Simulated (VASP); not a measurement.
# RbNa3H4 (Pm-3m) in VASP: single point with r2SCAN

Aim: the single point of RbNa3H4 with r2SCAN.

Program: VASP 6.6.1. These are calculated values, not measurements. Logs are shortened: lines on timing, memory, paths and dates and some standing lists are left out, and cuts for length are marked.

## (1) The cell of the first run

It takes space group Pm-3m (No. 221, cubic). Conventional cell: a = 5.286 Å, b = 5.286 Å, c = 5.286 Å, α = 90.00°, β = 90.00°, γ = 90.00°. Rb (site symmetry m-3m) has 6 H at 2.64 Å within 3.5 Å. Within 3.5 Å of Na (site symmetry 4/mmm) lie 6 H at 2.64 Å. Within 3.5 Å of H (site symmetry 4/mmm) lie 2 Rb at 2.64 Å and 4 Na at 2.64 Å. Within 3.5 Å of H (site symmetry m-3m) lie 6 Na at 2.64 Å.

## (2) Single point, r2SCAN

Contents of POSCAR:

```
RbNa3H4
1.0
    5.2858860000      0.0000000000      0.0000000000
    0.0000000000      5.2858860000      0.0000000000
    0.0000000000      0.0000000000      5.2858860000
Rb Na H
1 3 4
Direct
    0.5000000000      0.5000000000      0.5000000000
    0.0000000000      0.0000000000      0.5000000000
    0.0000000000      0.5000000000      0.0000000000
    0.5000000000      0.0000000000      0.0000000000
    0.5000000000      0.5000000000      0.0000000000
    0.5000000000      0.0000000000      0.5000000000
    0.0000000000      0.5000000000      0.5000000000
    0.0000000000      0.0000000000      0.0000000000
```

Contents of INCAR.step1:

```
SYSTEM = RbNa3H4
ALGO = Normal
EDIFF = 1E-5
ENCUT = 550
GGA = PE
GGA_COMPAT = .False.
ISMEAR = 0
LASPH = .True.
LCHARG = .False.
LREAL = .False.
LWAVE = .True.
NBANDS = 27
NELM = 120
PREC = Accurate
SIGMA = 0.01
```

Contents of INCAR.step2:

```
SYSTEM = RbNa3H4
ALGO = Normal
EDIFF = 1E-6
ENCUT = 550
GGA_COMPAT = .False.
ISIF = 2
ISMEAR = 0
ISTART = 1
LASPH = .True.
LCHARG = .True.
LELF = .True.
LMIXTAU = .True.
LREAL = .False.
LVHAR = .True.
LWAVE = .False.
METAGGA = R2SCAN
NBANDS = 27
NELM = 120
PREC = Accurate
SIGMA = 0.01
```

Contents of KPOINTS:

```
k-points
0
Gamma
  3 3 3
  0 0 0
```

Potentials or basis: VASP PAW PBE potentials, release 64 (Rb_sv, Na_pv, H).

Started as:

```console
$ cat potpaw_PBE.64/Rb_sv/POTCAR potpaw_PBE.64/Na_pv/POTCAR potpaw_PBE.64/H/POTCAR > POTCAR
$ cp INCAR.step1 INCAR
$ mpirun -np 1 vasp_std > vasp.out
$ cp INCAR.step2 INCAR
$ mpirun -np 1 vasp_std > vasp.out
```

OUTCAR:

```text
SYSTEM = RbNa3H4
   EDIFF = 1E-6
   ENCUT = 550
   ISIF = 2
   ISMEAR = 0
   ISTART = 1
   LASPH = .True.
   LREAL = .False.
   METAGGA = R2SCAN
   NELM = 120
   PREC = Accurate

 ion  position               nearest neighbor table
   1  0.500  0.500  0.500-   5 2.64   6 2.64   7 2.64   5 2.64   6 2.64   7 2.64   3 3.74   4 3.74
                             2 3.74   2 3.74   4 3.74   3 3.74   4 3.74   2 3.74   3 3.74   4 3.74
   2  0.000  0.000  0.500-   1 3.74   1 3.74   1 3.74   1 3.74
   3  0.000  0.500  0.000-   1 3.74   1 3.74   1 3.74   1 3.74
   4  0.500  0.000  0.000-   1 3.74   1 3.74   1 3.74   1 3.74
   5  0.500  0.500  0.000-   1 2.64   1 2.64
   6  0.500  0.000  0.500-   1 2.64   1 2.64
   7  0.000  0.500  0.500-   1 2.64   1 2.64
   8  0.000  0.000  0.000-

  LATTYP: Found a simple cubic cell.
 ALAT       =     5.2858860000

  Lattice vectors:

 A1 = (   5.2858860000,   0.0000000000,   0.0000000000)
 A2 = (   0.0000000000,   5.2858860000,   0.0000000000)
 A3 = (   0.0000000000,   0.0000000000,   5.2858860000)

Analysis of symmetry for initial positions (statically):
=====================================================================
 Subroutine PRICEL returns:
 Original cell was already a primitive cell.

 Routine SETGRP: Setting up the symmetry group for a
 simple cubic supercell.

 Subroutine GETGRP returns: Found 48 space group operations
 (whereof 48 operations were pure point group operations)
 out of a pool of 48 trial point group operations.

The static configuration has the point symmetry O_h .

Analysis of symmetry for dynamics (positions and initial velocities):
=====================================================================
 Subroutine PRICEL returns:
 Original cell was already a primitive cell.

 Routine SETGRP: Setting up the symmetry group for a
 simple cubic supercell.

 Subroutine GETGRP returns: Found 48 space group operations
 (whereof 48 operations were pure point group operations)
 out of a pool of 48 trial point group operations.

The dynamic configuration has the point symmetry O_h .

 Subroutine INISYM returns: Found 48 space group operations
 (whereof 48 operations are pure point group operations),
 and found     1 'primitive' translations

----------------------------------------------------------------------------------------

                                     Primitive cell

  volume of cell :     147.6908

  direct lattice vectors                    reciprocal lattice vectors
     5.285886000  0.000000000  0.000000000     0.189183043  0.000000000  0.000000000
     0.000000000  5.285886000  0.000000000     0.000000000  0.189183043  0.000000000
     0.000000000  0.000000000  5.285886000     0.000000000  0.000000000  0.189183043

  length of vectors
     5.285886000  5.285886000  5.285886000     0.189183043  0.189183043  0.189183043

  position of ions in fractional coordinates (direct lattice)
     0.500000000  0.500000000  0.500000000
     0.000000000  0.000000000  0.500000000
     0.000000000  0.500000000  0.000000000
     0.500000000  0.000000000  0.000000000
     0.500000000  0.500000000  0.000000000
     0.500000000  0.000000000  0.500000000
     0.000000000  0.500000000  0.500000000
     0.000000000  0.000000000  0.000000000

  ion indices of the primitive-cell ions
   primitive index   ion index
                 1           1
                 2           2
                 3           3
                 4           4
                 5           5
                 6           6
                 7           7
                 8           8

----------------------------------------------------------------------------------------

 KPOINTS: k-points

Automatic generation of k-mesh.
 Grid dimensions read from file:
 generate k-points for:    3    3    3

 Generating k-lattice:

  Cartesian coordinates                     Fractional coordinates (reciprocal lattice)
     0.063061014  0.000000000  0.000000000     0.333333333  0.000000000  0.000000000
     0.000000000  0.063061014  0.000000000     0.000000000  0.333333333  0.000000000
     0.000000000  0.000000000  0.063061014     0.000000000  0.000000000  0.333333333

  Length of vectors
     0.063061014  0.063061014  0.063061014

  Shift w.r.t. Gamma in fractional coordinates (k-lattice)
     0.000000000  0.000000000  0.000000000

 Subroutine IBZKPT returns following result:
 ===========================================

 Found      4 irreducible k-points:

 Following reciprocal coordinates:
            Coordinates               Weight
  0.000000  0.000000  0.000000      1.000000
  0.333333  0.000000  0.000000      6.000000
  0.333333  0.333333  0.000000     12.000000
  0.333333  0.333333  0.333333      8.000000
   k-points           NKPTS =      4   k-points in BZ     NKDIM =      4   number of bands    NBANDS=     27
   number of dos      NEDOS =    301   number of ions     NIONS =      8
   total plane-waves  NPLWV =  64000
   dimension x,y,z NGX =    40 NGY =   40 NGZ =   40
   dimension x,y,z NGXF=    80 NGYF=   80 NGZF=   80
   ions per type =               1   3   4
   NGX,Y,Z   is equivalent  to a cutoff of  12.58, 12.58, 12.58 a.u.
   NGXF,Y,Z  is equivalent  to a cutoff of  25.16, 25.16, 25.16 a.u.
 SYSTEM =  RbNa3H4
   PREC   = accura    normal or accurate (medium, high low for compatibility)
   ISTART =      1    job   : 0-new  1-cont  2-samecut
   ICHARG =      0    charge: 1-file 2-atom 10-const
   ISPIN  =      1    spin polarized calculation?
   LNONCOLLINEAR =      F non collinear calculations
   LSORBIT =      F    spin-orbit coupling
   LASPH  =      T    aspherical Exc in radial PAW
   ENCUT  =  550.0 eV  40.42 Ry    6.36 a.u.  10.11 10.11 10.11*2*pi/ulx,y,z
   NELM   =    120;   NELMIN=  2; NELMDL=  0     # of ELM steps
   EDIFF  = 0.1E-05   stopping-criterion for ELM
   LREAL  =      F    real-space projection
   EDIFFG = 0.1E-04   stopping-criterion for IOM
   NSW    =      0    number of steps for IOM
   IBRION =     -1    ionic relax: 0-MD 1-quasi-New 2-CG
   NFREE  =      0    steps in history (QN), initial steepest desc. (CG)
   ISIF   =      2    stress and relaxation
   ISYM   =      2    0-nonsym 1-usesym 2-fastsym
   POTIM  = 0.5000    time-step for ionic-motion
   TEBEG  =    0.0;   TEEND  =   0.0 temperature during run
   PSTRESS=    0.0 pullay stress
   NELECT =      34.0000    total number of electrons
   NUPDOWN=      -1.0000    fix difference up-down
   EMIN   =  10.00;   EMAX   =-10.00  energy-range for DOS
   EFERMI =   0.00;   METHOD = LEGACY
   ISMEAR =     0;   SIGMA  =   0.01  broadening in eV -4-tet -1-fermi 0-gaus
   EFERMI_NEDOS =   21; number of points for ismear=-14 and -15
   IALGO  =     38    algorithm
   IMIX   =      4    mixing-type and parameters
     AMIX     =   0.40;   BMIX     =  1.00
     AMIX_MAG =   1.60;   BMIX_MAG =  1.00
  volume/ion in A,a.u.               =      18.46       124.58
  Fermi-wavevector in a.u.,A,eV,Ry     =   1.003344  1.896046 13.696984  1.006700
  Thomas-Fermi vector in A             =   2.135890
   LORBIT       =      0    0 simple, 1 ext, 2 COOP (PROOUT), +10 PAW based schemes
   METAGGA = R2SCAN    functional components
   LHFCALC =     F    Hartree Fock is set to
   AEXX    =    0.0000 exact exchange contribution
   IVDW    =     0    specifies the selected vdW correction
   LEPSILON=     F    determine dielectric tensor
   LRPA    =     F    only Hartree local field effects (RPA)
 non-spin polarized calculation
 Gauss-broadening in eV      SIGMA  =   0.01
  energy-cutoff  :      550.00
  volume of cell :      147.69
 maximum number of plane-waves:      4385
   NGX = 21   NGY = 21   NGZ = 21

 number of electron      33.9999992 magnetization

 Free energy of the ion-electron system (eV)
  ---------------------------------------------------
  ext. energy  EPLUGINS =         0.00000000
  ---------------------------------------------------
  free energy    TOTEN  =       -39.79928493 eV

  energy without entropy =      -39.79928493  energy(sigma->0) =      -39.79928493

 E-fermi :  -1.4287     XC(G=0):  -7.6446

 val. band max:       -1.5674290371   @ k =   0.3333   0.0000   0.0000
 cond. band min:       2.2288361127   @ k =   0.3333   0.3333   0.3333
 fundamental gap:      3.7962651498
 Fermi energy:        -1.4286977734

 k-point     1 :       0.0000    0.0000    0.0000
  band No.  band energies     occupation
      1     -27.3221      2.00000
      2     -25.3319      2.00000
      3     -25.3319      2.00000
      4     -25.3319      2.00000
      5     -25.3186      2.00000
      6     -25.3186      2.00000
      7     -25.3186      2.00000
      8     -25.3106      2.00000
      9     -25.3106      2.00000
     10     -25.3106      2.00000
     11     -10.9812      2.00000
     12     -10.9812      2.00000
     13     -10.9812      2.00000
     14      -4.3903      2.00000
     15      -2.1757      2.00000
     16      -2.1757      2.00000
     17      -1.7783      2.00000
     18       3.4914      0.00000
     19       3.4914      0.00000
     20       3.4914      0.00000
     21       6.1958      0.00000
     22       6.1958      0.00000
     23       6.1958      0.00000
     24       7.3881      0.00000
     25       7.7433      0.00000
     26       7.7433      0.00000
     27       7.7433      0.00000

 k-point     2 :       0.3333    0.0000    0.0000
  band No.  band energies     occupation
      1     -27.3212      2.00000
      2     -25.3291      2.00000
      3     -25.3291      2.00000
      4     -25.3267      2.00000
      5     -25.3196      2.00000
      6     -25.3196      2.00000
      7     -25.3190      2.00000
      8     -25.3161      2.00000
      9     -25.3123      2.00000
     10     -25.3123      2.00000
     11     -11.0760      2.00000
     12     -10.9784      2.00000
     13     -10.9784      2.00000
     14      -3.8280      2.00000
     15      -2.6470      2.00000
     16      -2.0903      2.00000
     17      -1.5674      2.00000
     18       3.5206      0.00000
     19       3.5206      0.00000
     20       4.1640      0.00000
     21       5.3869      0.00000
     22       5.3869      0.00000
     23       6.0080      0.00000
     24       6.0373      0.00000
     25       6.5390      0.00000
     26       7.2698      0.00000
     27       8.4135      0.00000

 k-point     3 :       0.3333    0.3333    0.0000
  band No.  band energies     occupation
      1     -27.3200      2.00000
      2     -25.3308      2.00000
      3     -25.3263      2.00000
      4     -25.3259      2.00000
      5     -25.3226      2.00000
      6     -25.3198      2.00000
      7     -25.3190      2.00000
      8     -25.3153      2.00000
      9     -25.3141      2.00000
     10     -25.3111      2.00000
     11     -11.0710      2.00000
     12     -11.0682      2.00000
     13     -10.9756      2.00000
     14      -3.3442      2.00000
     15      -2.4996      2.00000
     16      -2.0101      2.00000
     17      -1.7894      2.00000
     18       3.1889      0.00000
     19       3.6259      0.00000
     20       3.8713      0.00000
     21       4.4278      0.00000
     22       4.6791      0.00000
     23       5.5398      0.00000
     24       6.3133      0.00000
     25       7.4949      0.00000
     26       7.5484      0.00000
     27       8.2589      0.00000

 k-point     4 :       0.3333    0.3333    0.3333
  band No.  band energies     occupation
      1     -27.3186      2.00000
      2     -25.3363      2.00000
      3     -25.3279      2.00000
      4     -25.3279      2.00000
      5     -25.3271      2.00000
      6     -25.3158      2.00000
      7     -25.3158      2.00000
      8     -25.3129      2.00000
      9     -25.3113      2.00000
     10     -25.3113      2.00000
     11     -11.0661      2.00000
     12     -11.0623      2.00000
     13     -11.0623      2.00000
     14      -2.9592      2.00000
     15      -2.1385      2.00000
     16      -1.8716      2.00000
     17      -1.8716      2.00000
     18       2.2288      0.00000
     19       2.2288      0.00000
     20       2.8722      0.00000
     21       5.1536      0.00000
     22       5.9331      0.00000
     23       6.3886      0.00000
     24       6.3886      0.00000
     25       8.0767      0.00000
     26       8.0767      0.00000
     27       8.1781      0.00000

------------------------ aborting loop because EDIFF is reached ----------------------------------------

  FORCE on cell =-STRESS in cart. coord.  units (eV):
  Direction    XX          YY          ZZ          XY          YZ          ZX
  --------------------------------------------------------------------------------------
  -------------------------------------------------------------------------------------
  Total       -0.4997467     -0.4997467     -0.4997467     -0.0000000     -0.0000000     -0.0000000
  in kB       -5.4213459     -5.4213459     -5.4213459     -0.0000000     -0.0000000     -0.0000000
  external PRESSURE =      -5.4213459 kB  Pullay stress =       0.0000000 kB

 VOLUME and BASIS-vectors are now :
 -----------------------------------------------------------------------------
  energy-cutoff  :      550.00
  volume of cell :      147.69
      direct lattice vectors                 reciprocal lattice vectors
     5.285886000  0.000000000  0.000000000     0.189183043  0.000000000  0.000000000
     0.000000000  5.285886000  0.000000000     0.000000000  0.189183043  0.000000000
     0.000000000  0.000000000  5.285886000     0.000000000  0.000000000  0.189183043

 POSITION                                       TOTAL-FORCE (eV/Angst)
 -----------------------------------------------------------------------------------
      2.64294      2.64294      2.64294         0.000000      0.000000      0.000000
      0.00000      0.00000      2.64294         0.000000      0.000000      0.000000
      0.00000      2.64294      0.00000         0.000000      0.000000      0.000000
      2.64294      0.00000      0.00000         0.000000      0.000000      0.000000
      2.64294      2.64294      0.00000         0.000000      0.000000      0.000000
      2.64294      0.00000      2.64294         0.000000      0.000000      0.000000
      0.00000      2.64294      2.64294         0.000000      0.000000      0.000000
      0.00000      0.00000      0.00000         0.000000      0.000000      0.000000
 -----------------------------------------------------------------------------------
    total drift:                               -0.000000      0.000000     -0.000000

  FREE ENERGIE OF THE ION-ELECTRON SYSTEM (eV)
  ---------------------------------------------------
  free  energy   TOTEN  =       -39.7992849308 eV

  energy  without entropy=      -39.7992849308  energy(sigma->0) =      -39.79928493
```

It took 67 s on 1 thread of AMD EPYC 7R43 (Zen 3), shared host; peak memory 0.22 GiB.

Results:

```yaml
Free_energy: -39.7993 eV
Pressure: -0.5 GPa
Band_gap_on_the_k_mesh: 3.80 eV (least direct gap 4.10 eV)
```

Caveat: the PAW data sets were made with another functional, which shifts forces and pressure a little; an odd mesh through Γ misses points on the zone boundary, where band edges can lie.
